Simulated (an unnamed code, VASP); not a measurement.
# ZnBr2: VASP beside the unnamed code, part 2 of 2

Wanted: the spread between two codes on one cell, functional and k mesh.  The cell comes out of the VASP series on this material, whose earlier steps may have relaxed, scaled or displaced it; both programs get it as it stands.

VASP 6.6.1 and the unnamed code.

So far. Step 2 (unnamed code: single point, PBEsol): The run ends at a pressure of -1.62 GPa, with forces up to 0.031 eV/Å.

## Step 6: VASP: single point, PBEsol, spin-orbit coupling

Level of this step: PBEsol, spin-orbit coupling; plane waves and PAW (Zn, Br) (VASP).

A single point gives forces, pressure and levels at one fixed geometry, so differences don't come from the geometry; what else differs is listed under the comparison.

Contents of INCAR:

```
SYSTEM = ZnBr2
PREC = Accurate
ENCUT = 400
EDIFF = 1E-08
NELM = 100
ISMEAR = 0
SIGMA = 0.02
LREAL = .FALSE.
ALGO = Normal
GGA = PS
LNONCOLLINEAR = .TRUE.
MAGMOM = 0 0 0 0 0 0 0 0 0
NBANDS = 38
GGA_COMPAT = .FALSE.
LASPH = .TRUE.
LSORBIT = .TRUE.
LORBIT = 11
LWAVE = .FALSE.
LCHARG = .FALSE.
KPAR = 4
```

Contents of POSCAR:

```
ZnBr2
1.0
    3.1604700000     -2.1405320000      0.0000000000
    3.1604700000      2.1405320000      0.0000000000
   -1.2406700000      0.0000000000      6.9558430000
Zn Br
1 2
Direct
    0.0000000000      0.0000000000      0.0000000000
    0.2703384834      0.2703384834      0.7969717345
    0.7296615166      0.7296615166      0.2030282655
```

Contents of KPOINTS:

```
Automatic mesh
0
Gamma
8 8 4
0 0 0
```

Contents of KPOINTS_OPT:

```
points round the band edges
26
Reciprocal
  0.5000000000   0.0000000000   0.5000000000 1
  0.0000000000   0.0000000000   0.0000000000 1
  0.4959759646  -0.0040240354   0.5015796701 1
  0.5040240354   0.0040240354   0.4984203299 1
  0.5027254100  -0.0027254100   0.5000000000 1
  0.4972745900   0.0027254100   0.5000000000 1
  0.5000000000   0.0000000000   0.4911435456 1
  0.5000000000   0.0000000000   0.5088564544 1
  0.4849098673  -0.0150901327   0.5059237629 1
  0.5150901327   0.0150901327   0.4940762371 1
  0.5102202875  -0.0102202875   0.5000000000 1
  0.4897797125   0.0102202875   0.5000000000 1
  0.5000000000   0.0000000000   0.4667882961 1
  0.5000000000   0.0000000000   0.5332117039 1
 -0.0040240354  -0.0040240354   0.0015796701 1
  0.0040240354   0.0040240354  -0.0015796701 1
  0.0027254100  -0.0027254100   0.0000000000 1
 -0.0027254100   0.0027254100   0.0000000000 1
  0.0000000000   0.0000000000  -0.0088564544 1
  0.0000000000   0.0000000000   0.0088564544 1
 -0.0150901327  -0.0150901327   0.0059237629 1
  0.0150901327   0.0150901327  -0.0059237629 1
  0.0102202875  -0.0102202875   0.0000000000 1
 -0.0102202875   0.0102202875   0.0000000000 1
  0.0000000000   0.0000000000  -0.0332117039 1
  0.0000000000   0.0000000000   0.0332117039 1
```

PAW data sets: Zn and Br (PBE family, release 64).

Command:

```bash
> mpirun -np 4 vasp_ncl
```

Numbers of over 12 decimals in the logs are rounded to 6 here.

The program printed:

```text
[banner, memory and clock lines left out]
running    4 mpi-ranks, on    1 nodes
[...]
[... a notice as in an earlier step ...]

 LDA part: xc-table for (Slater+PW92), standard interpolation
 POSCAR, INCAR and KPOINTS ok, starting setup
[...]
entering main loop
       N       E                     dE             d eps       ncg     rms          rms(c)
DAV:   1     0.185721622870E+03    0.18572E+03   -0.97452E+03  5928   0.111E+03
DAV:   2     0.161798433419E+02   -0.16954E+03   -0.15993E+03  6550   0.277E+02
DAV:   3    -0.741167582946E+01   -0.23592E+02   -0.23382E+02  6788   0.110E+02
DAV:   4    -0.802883335609E+01   -0.61716E+00   -0.61558E+00  7134   0.198E+01
[...]
DAV:  16    -0.761142524939E+01   -0.15086E-06   -0.25069E-07  6254   0.468E-03    0.672E-04
DAV:  17    -0.761142528291E+01   -0.33517E-07   -0.70242E-08  6672   0.183E-03    0.367E-04
DAV:  18    -0.761142528692E+01   -0.40104E-08   -0.17697E-09  5014   0.416E-04
   1 F= -.76114253E+01 E0= -.76114253E+01  d E =-.216145E-19  mag=    -0.0000     0.0000    -0.0000
 Start KPOINTS_OPT (optional k-point list driver)
k-point batch [1-26\26]
       N       E                     dE             ncg
DAV:   1     0.160567203422E+04   -0.79120E+04     1976
DAV:   2    -0.285828087722E+04   -0.44640E+04     2204
DAV:   3    -0.346615826220E+04   -0.60788E+03     2280
DAV:   4    -0.348154730988E+04   -0.15389E+02     2286
[...]
DAV:   8    -0.348171010572E+04   -0.21130E-05     2324
DAV:   9    -0.348171010579E+04   -0.71268E-07     2294
DAV:  10    -0.348171010579E+04   -0.25570E-08     1492
```

From OUTCAR (step 6):

```text
  Total       -0.9660647     -1.7879469     -0.1667444      0.0000000      0.0000000      0.0124528
  in kB      -16.4461260    -30.4377144     -2.8386288      0.0000000      0.0000000      0.2119942
  external PRESSURE =     -16.5741564 kB  Pullay stress =       0.0000000 kB

 POSITION                                       TOTAL-FORCE (eV/Angst)
 -----------------------------------------------------------------------------------
      0.00000      0.00000      0.00000         0.000000      0.000000      0.000000
      0.72001      0.00000      5.54361        -0.005171      0.000000     -0.001345
      4.36026      0.00000      1.41223         0.005171      0.000000      0.001345
 -----------------------------------------------------------------------------------
    total drift:                               -0.000000      0.000000      0.000000

  FREE ENERGIE OF THE ION-ELECTRON SYSTEM (eV)
  ---------------------------------------------------
  free  energy   TOTEN  =        -7.6114252869 eV

  energy  without entropy=       -7.6114252869  energy(sigma->0) =       -7.61142529

 magnetization (x)
# of ion       s       p       d       tot
------------------------------------------
    1        0.000   0.000   0.000   0.000
    2        0.000   0.000   0.000   0.000
    3        0.000   0.000   0.000   0.000
--------------------------------------------------
tot          0.000   0.000   0.000   0.000

 magnetization (y)
# of ion       s       p       d       tot
------------------------------------------
    1        0.000   0.000   0.000   0.000
    2        0.000   0.000   0.000   0.000
    3        0.000   0.000   0.000   0.000
--------------------------------------------------
tot          0.000   0.000   0.000   0.000

 magnetization (z)
# of ion       s       p       d       tot
------------------------------------------
    1        0.000   0.000   0.000   0.000
    2        0.000   0.000   0.000   0.000
    3        0.000   0.000   0.000   0.000
--------------------------------------------------
tot          0.000   0.000   0.000   0.000

[... 1 part as in an earlier step ...]

[... 2 further parts left out ...]
[key lines of the parts left out:]
E-fermi :  -1.0599
```

The run ends at a pressure of -1.66 GPa, with forces up to 0.0053 eV/Å.

## Step 7: unnamed code: single point, PBEsol, spin-orbit coupling

The same cell, functional, mesh and smearing now go to the unnamed code, which takes its cutoff from its data sets.

The cell comes out of the VASP series on this material, whose earlier steps may have relaxed, scaled or displaced it; both programs get it as it stands.

Contents of input.yaml:

```yaml
crystal:
  lattice:
    - [3.16047, -2.140532, 0.0]
    - [3.16047, 2.140532, 0.0]
    - [-1.24067, 0.0, 6.955843]
  atoms:
    - { symbol: Zn, position: [0.0, 0.0, 0.0] }
    - { symbol: Br, position: [0.2703384834, 0.2703384834, 0.7969717345] }
    - { symbol: Br, position: [0.7296615166, 0.7296615166, 0.2030282655] }
hamiltonian:
  xc: pbesol
  pseudopotentials: { kind: paw_fr }
magnetization:
  noncollinear: true
  spin_orbit: true
kpoints:
  mp_grid: { grid: [8, 8, 4] }
scf:
  occupations: { method: gaussian, width: 0.02 }
  n_extra_bands: 8
output:
  forces: true
  stress: true
  eigenvalues: true
```

Command:

```bash
> dft run input.yaml --threads 2 --pin off --max-ram 4608MiB --backend cpu --events-out ev --progress --plain --runs-dir out
```

The program printed:

```text
[...]
non-collinear run that drives no moment, with spin-orbit: no starting moment large enough to seed its density (crystal.atoms[].spin), no starting occupations that ask for one, no magnetisation constraint and no magnetic field, so the semilocal B_xc is pinned to zero
Crystal: 3 atoms, lattice volume = 94.114 Å³
[...]
k-point 0: bands = [... 22 lower, 1.2883, 1.2883, 1.3976, 1.3976, 4.4875, 4.4875, 6.3651, 6.3651, ... 4 higher]
  k-point 1: bands = [... 22 lower, 1.2595, 1.2595, 1.3278, 1.3278, 4.7899, 4.7899, 6.3821, 6.3821, ... 4 higher]
  k-point 2: bands = [... 22 lower, 1.2142, 1.2142, 1.3167, 1.3167, 5.0966, 5.0966, 6.3919, 6.3919, ... 4 higher]
  k-point 77: bands = [... 22 lower, 0.6533, 0.6533, 1.0112, 1.0112, 4.8784, 4.8784, 7.3146, 7.3146, ... 4 higher]
[key lines of the parts left out:]
SCF converged after 9 iterations
Magnetization: |M| = 0.0000 μB,  M = (+0.0000, +0.0000, +0.0000) μB
Free energy (F): -8756.895969 eV
Fermi energy:    2.972250 eV
P = ⅓ Tr σ = -1.5955 GPa (-15.955 kbar)
```

The job ended after 21 s (2 threads of Arm Neoverse V2, shared host; peak memory 0.71 GiB).

The run ends at a pressure of -1.60 GPa, with forces up to 0.027 eV/Å.

## Step 8: Differences

What differs besides the data sets and the points named for the pairs above, as far as they apply: spin-orbit coupling enters by fully relativistic files in the unnamed code and inside the spheres in VASP. Total energies have different zeros and are not compared.

The two programs side by side:

| quantity | unnamed code | VASP | difference |
| --- | --- | --- | --- |
| pressure (GPa) | -1.60 | -1.66 | +0.06 |
| gap on the k mesh (eV) | 3.030 | 3.025 | +0.005 |

At this near-relaxed geometry the largest component of a force difference is 20 meV/Å. The unnamed code's pressure holds a Pulay correction of 0.04 GPa; VASP's holds none.

## Step 9: VASP: band structure, PBEsol

Levels along a path test the potential and the projectors away from the mesh points. The cell compared in this pair holds 93.64 Å³, against 94.11 Å³ for the pair before.

Contents of INCAR:

```
SYSTEM = ZnBr2
PREC = Accurate
ENCUT = 400
EDIFF = 1E-06
NELM = 100
ISMEAR = 0
SIGMA = 0.02
LREAL = .FALSE.
ALGO = Normal
GGA = PS
NBANDS = 26
LORBIT = 11
LWAVE = .FALSE.
LCHARG = .FALSE.
KPAR = 4
ISIF = 2
```

Contents of POSCAR:

```
ZnBr2
1.0
    3.1604700000     -2.1405320000      0.0000000000
    3.1604700000      2.1405320000      0.0000000000
   -1.2406700000      0.0000000000      6.9210637850
Zn Br
1 2
Direct
    0.0000000000      0.0000000000      0.0000000000
    0.2702424053      0.2702424053      0.7959869180
    0.7297575947      0.7297575947      0.2040130820
```

KPOINTS is that of step 6.

Contents of KPOINTS_OPT:

```
Line mode
16
Line-mode
Reciprocal
  0.00000000   0.00000000   0.00000000 GAMMA
 -0.50000000  -0.50000000   0.00000000 Y

 -0.50000000  -0.50000000   0.00000000 Y
 -0.52486203  -0.52486203   0.31348045 F

 -0.52486203  -0.52486203   0.31348045 F
 -0.50000000  -0.50000000   0.50000000 L

 -0.50000000  -0.50000000   0.50000000 L
 -0.65041159  -0.34958841   0.50000000 I

 -0.34958841   0.34958841   0.50000000 I1
  0.00000000   0.00000000   0.50000000 Z

  0.00000000   0.00000000   0.50000000 Z
 -0.47513797  -0.47513797   0.68651955 F1

 -0.50000000  -0.50000000   0.00000000 Y
 -0.63163692  -0.36836308   0.00000000 X1

 -0.36836308   0.36836308   0.00000000 X
  0.00000000   0.00000000   0.00000000 GAMMA

  0.00000000   0.00000000   0.00000000 GAMMA
 -0.50000000   0.00000000   0.00000000 N

 -0.50000000   0.00000000   0.50000000 M
  0.00000000   0.00000000   0.00000000 GAMMA
```

Command:

```bash
> mpirun -np 4 vasp_std
```

The program printed:

```text
[... set-up lines as in an earlier step ...]
 entering main loop
       N       E                     dE             d eps       ncg     rms          rms(c)
DAV:   1     0.164231686498E+03    0.16423E+03   -0.97260E+03  4056   0.808E+02
DAV:   2     0.105322530076E+02   -0.15370E+03   -0.14191E+03  4444   0.212E+02
DAV:   3    -0.765730232599E+01   -0.18190E+02   -0.18005E+02  5076   0.756E+01
DAV:   4    -0.797373844056E+01   -0.31644E+00   -0.31615E+00  4642   0.109E+01
[...]
DAV:  11    -0.754848926857E+01   -0.25702E-04   -0.24220E-05  4448   0.399E-02    0.755E-03
DAV:  12    -0.754849112358E+01   -0.18550E-05   -0.61112E-06  4922   0.306E-02    0.292E-03
DAV:  13    -0.754849179118E+01   -0.66759E-06   -0.97509E-07  3924   0.589E-03
   1 F= -.75484918E+01 E0= -.75484918E+01  d E =-.176871E-19
 Start KPOINTS_OPT (optional k-point list driver)
k-point batch [1-78\160]
       N       E                     dE             ncg
DAV:   1     0.660068849946E+03   -0.50641E+05     4056
DAV:   2    -0.110778647486E+05   -0.11738E+05     4542
DAV:   3    -0.124305009956E+05   -0.13526E+04     5090
DAV:   4    -0.124526417889E+05   -0.22141E+02     4600
DAV:   5    -0.124527874588E+05   -0.14567E+00     5232
DAV:   6    -0.124527893381E+05   -0.18793E-02     4828
DAV:   7    -0.124527893715E+05   -0.33451E-04     5238
DAV:   8    -0.124527893722E+05   -0.61297E-06     3486
[...]
k-point batch [157-160\160]
       N       E                     dE             ncg
DAV:   1     0.367709270315E+05    0.17897E+02      208
DAV:   2     0.361289371208E+05   -0.64199E+03      224
DAV:   3     0.360534880120E+05   -0.75449E+02      240
DAV:   4     0.360521144401E+05   -0.13736E+01      254
DAV:   5     0.360521049520E+05   -0.94880E-02      254
DAV:   6     0.360521048190E+05   -0.13300E-03      244
DAV:   7     0.360521048164E+05   -0.26665E-05      262
DAV:   8     0.360521048163E+05   -0.55115E-07      172
```

From OUTCAR (step 9):

```text
  Total       -0.9665583     -1.8092147     -0.1665116      0.0000000      0.0000000      0.0044994
  in kB      -16.5372165    -30.9545470     -2.8489106      0.0000000      0.0000000      0.0769818
  external PRESSURE =     -16.7802247 kB  Pullay stress =       0.0000000 kB

 POSITION                                       TOTAL-FORCE (eV/Angst)
 -----------------------------------------------------------------------------------
      0.00000      0.00000      0.00000         0.000000      0.000000      0.000000
      0.72063      0.00000      5.50908        -0.002577      0.000000     -0.000679
      4.35964      0.00000      1.41199         0.002577      0.000000      0.000679
 -----------------------------------------------------------------------------------
    total drift:                               -0.000000     -0.000000      0.000000

  FREE ENERGIE OF THE ION-ELECTRON SYSTEM (eV)
  ---------------------------------------------------
  free  energy   TOTEN  =        -7.5484917912 eV

  energy  without entropy=       -7.5484917912  energy(sigma->0) =       -7.54849179

[... 3 further parts left out ...]
[key lines of the parts left out:]
E-fermi :  -1.0936
```

The run ends at a pressure of -1.68 GPa, with forces up to 0.0027 eV/Å.

## Step 10: unnamed code: band structure, PBEsol

The same cell, functional, mesh and smearing now go to the unnamed code, which takes its cutoff from its data sets.

The cell comes out of the VASP series on this material, whose earlier steps may have relaxed, scaled or displaced it; both programs get it as it stands.

Contents of input.yaml:

```yaml
crystal:
  lattice:
    - [3.16047, -2.140532, 0.0]
    - [3.16047, 2.140532, 0.0]
    - [-1.24067, 0.0, 6.921063785]
  atoms:
    - { symbol: Zn, position: [0.0, 0.0, 0.0] }
    - { symbol: Br, position: [0.2702424053, 0.2702424053, 0.795986918] }
    - { symbol: Br, position: [0.7297575947, 0.7297575947, 0.204013082] }
hamiltonian:
  xc: pbesol
  pseudopotentials: { kind: paw }
kpoints:
  mp_grid: { grid: [8, 8, 4] }
  band_path:
    path:
      - [0.0, 0.0, 0.0]
      - [-0.16667, -0.16667, 0.0]
      - [-0.33333, -0.33333, 0.0]
      - [-0.5, -0.5, 0.0]
      - [-0.50829, -0.50829, 0.10449]
      - [-0.51823, -0.51823, 0.22989]
      - [-0.52486, -0.52486, 0.31348]
      - [-0.51492, -0.51492, 0.38809]
      - [-0.50663, -0.50663, 0.45026]
      - [-0.51003, -0.48997, 0.5]
      - [-0.56016, -0.43984, 0.5]
      - [-0.62033, -0.37967, 0.5]
      - [-0.32628, 0.32628, 0.5]
      - [-0.18645, 0.18645, 0.5]
      - [-0.06992, 0.06992, 0.5]
      - [-0.06335, -0.06335, 0.52487]
      - [-0.22173, -0.22173, 0.58704]
      - [-0.41179, -0.41179, 0.66165]
      - [-0.51755, -0.48245, 0.0]
      - [-0.57021, -0.42979, 0.0]
      - [-0.61409, -0.38591, 0.0]
      - [-0.29469, 0.29469, 0.0]
      - [-0.1719, 0.1719, 0.0]
      - [-0.02456, 0.02456, 0.0]
      - [-0.1, 0.0, 0.0]
      - [-0.3, 0.0, 0.0]
      - [-0.46667, 0.0, 0.0]
      - [-0.5, 0.0, 0.5]
      - [-0.36667, 0.0, 0.36667]
      - [-0.2, 0.0, 0.2]
      - [0.0, 0.0, 0.0]
    npoints: 1
scf:
  occupations: { method: gaussian, width: 0.02 }
  n_extra_bands: 7
output:
  forces: true
  stress: true
  eigenvalues: true
  write_density: true
  write_potential: true
  elf: true
  volumetric_format: npy
```

Command:

```bash
> dft run input.yaml --threads 2 --pin off --max-ram 4608MiB --backend cpu --events-out ev --progress --plain --runs-dir out
```

The program printed:

```text
[...]
Crystal: 3 atoms, lattice volume = 93.643 Å³
Basis set: ecut = 420 eV, 1841 PW (Γ), exchange–correlation on 54×54×96 points (8 copies of the dense FFT grid, shifted against one another)
Bands: 20, of which v1, the nominal top of the filled ones, is band 13 counted from 1 (12 counted from 0)
Symmetry: 4 space group operations
[...]
k-points: 78 of 256
[...]
k-point 0: bands = [... 9 lower, 0.9266, 1.1140, 1.2685, 1.3425, 4.5198, 6.4061, 7.8556, 9.7109, ... 3 higher]
  k-point 1: bands = [... 9 lower, 0.9402, 1.0976, 1.1747, 1.2984, 4.8293, 6.4247, 7.8704, 9.3839, ... 3 higher]
  k-point 2: bands = [... 9 lower, 0.9573, 1.0776, 1.0815, 1.2969, 5.1424, 6.4359, 7.8857, 9.1041, ... 3 higher]
  k-point 77: bands = [... 9 lower, -0.7022, 0.0303, 0.7839, 0.9633, 4.9198, 7.3645, 9.4226, 9.5725, ... 3 higher]
[key lines of the parts left out:]
SCF converged after 7 iterations
Free energy (F): -8756.126908 eV
Fermi energy:    2.977833 eV
P = ⅓ Tr σ = -1.6287 GPa (-16.287 kbar)
```

Elapsed: 5.3 s, on 2 threads; peak memory 0.41 GiB; 10 s of CPU time.

## Step 11: Comparison

The two programs side by side:

| quantity | unnamed code | VASP | difference |
| --- | --- | --- | --- |
| pressure (GPa) | -1.63 | -1.68 | +0.05 |
| gap over the path points (eV) | 3.084 | 3.076 | +0.008 |

Levels at points of the path, from each program's valence-band top (eV; 4 filled, then empty):

| k (reciprocal lattice) | unnamed code | VASP |
| --- | --- | --- |
| 0.000 0.000 0.000 | -0.51 -0.32 -0.17 -0.09 3.08 4.97 6.42 | -0.51 -0.32 -0.17 -0.09 3.08 4.96 6.41 |
| -0.167 -0.167 0.000 | -1.07 -0.80 -0.32 -0.28 3.99 5.53 7.12 | -1.07 -0.80 -0.31 -0.27 3.98 5.52 7.11 |
| -0.333 -0.333 0.000 | -1.84 -1.36 -0.50 -0.28 3.78 5.66 7.72 | -1.84 -1.36 -0.50 -0.28 3.77 5.65 7.71 |
| -0.500 -0.500 0.000 | -2.17 -1.40 -0.59 -0.26 3.29 5.55 7.40 | -2.17 -1.40 -0.59 -0.26 3.28 5.54 7.40 |
| -0.508 -0.508 0.104 | -2.17 -1.40 -0.60 -0.28 3.31 5.59 7.45 | -2.17 -1.40 -0.60 -0.28 3.30 5.58 7.44 |
| -0.518 -0.518 0.230 | -2.15 -1.40 -0.61 -0.36 3.38 5.72 7.60 | -2.16 -1.40 -0.61 -0.35 3.37 5.71 7.60 |
| -0.525 -0.525 0.313 | -2.14 -1.39 -0.63 -0.41 3.44 5.82 7.76 | -2.15 -1.39 -0.63 -0.41 3.43 5.82 7.76 |
| -0.515 -0.515 0.388 | -2.14 -1.40 -0.64 -0.45 3.46 5.89 7.94 | -2.14 -1.40 -0.64 -0.45 3.46 5.88 7.93 |
| -0.507 -0.507 0.450 | -2.14 -1.40 -0.65 -0.47 3.48 5.92 7.98 | -2.14 -1.41 -0.65 -0.47 3.47 5.91 7.97 |
| -0.510 -0.490 0.500 | -2.14 -1.41 -0.65 -0.47 3.49 5.94 7.97 | -2.15 -1.41 -0.65 -0.47 3.48 5.93 7.96 |

At this near-relaxed geometry the largest component of a force difference is 22 meV/Å. Among the levels compared (up to four filled and three empty ones at each point), filled levels agree within 4 meV and empty ones within 12 meV. The unnamed code's pressure holds a Pulay correction of 0.04 GPa; VASP's holds none.

## Step 12: What moves the difference

The difference is large enough to ask for its cause, so further runs change the set-up of one program at a time, as the table lists.

| run | r.m.s. force difference (meV/Å) |
| --- | --- |
| as above | 14 |
| cores kept as stored, as VASP does, whose cores stay as stored | 13 |
| unnamed code's larger PAW set (cutoff 800 eV) | 14 |
| norm-conserving potentials (cutoff 1143 eV) | 14 |

Wall times of the further runs, in the table's order: the unnamed code 4.8 s, the unnamed code 23 s and the unnamed code 21 s, on 2 threads of Arm Neoverse V2, shared host.

## Step 13: Results

- r.m.s. force difference (single point, PBEsol): 14 meV/Å
- difference in gap on the k mesh (single point, PBEsol, spin-orbit coupling): 0.0053 eV
- r.m.s. force difference (single point, PBEsol, spin-orbit coupling): 11 meV/Å
- r.m.s. force difference (band structure, PBEsol): 14 meV/Å

The r.m.s. force difference is 14 meV/Å (band structure, PBEsol), beyond the 12 meV/Å picked in this series as the mark of a large difference. For single point, PBEsol: no further run halves the r.m.s. force difference; only the unnamed code's side was varied, and the unnamed code's runs with other potentials lie closer to each other than to VASP, which for this quantity points to VASP's side; this was not tested here. For band structure, PBEsol: no further run halves the r.m.s. force difference; only the unnamed code's side was varied, and the unnamed code's runs with other potentials lie closer to each other than to VASP, which for this quantity points to VASP's side; this was not tested here. 2 further runs on this material are not shown. How closely two codes agree says nothing of how well the functional describes the real material.

[Lines on the potential files, build, host, timing and source positions are cut from VASP's logs without a mark.]

[Logs are printed without paths, hosts, clocks, repeated set-up lines and the standing remarks that a program may print on its own settings, such as how far it seeks lower states.]

[Hosts, paths, dates, database ids (printed as entryN), source tags and the programs' standing remarks are cut or masked in the printed files.]
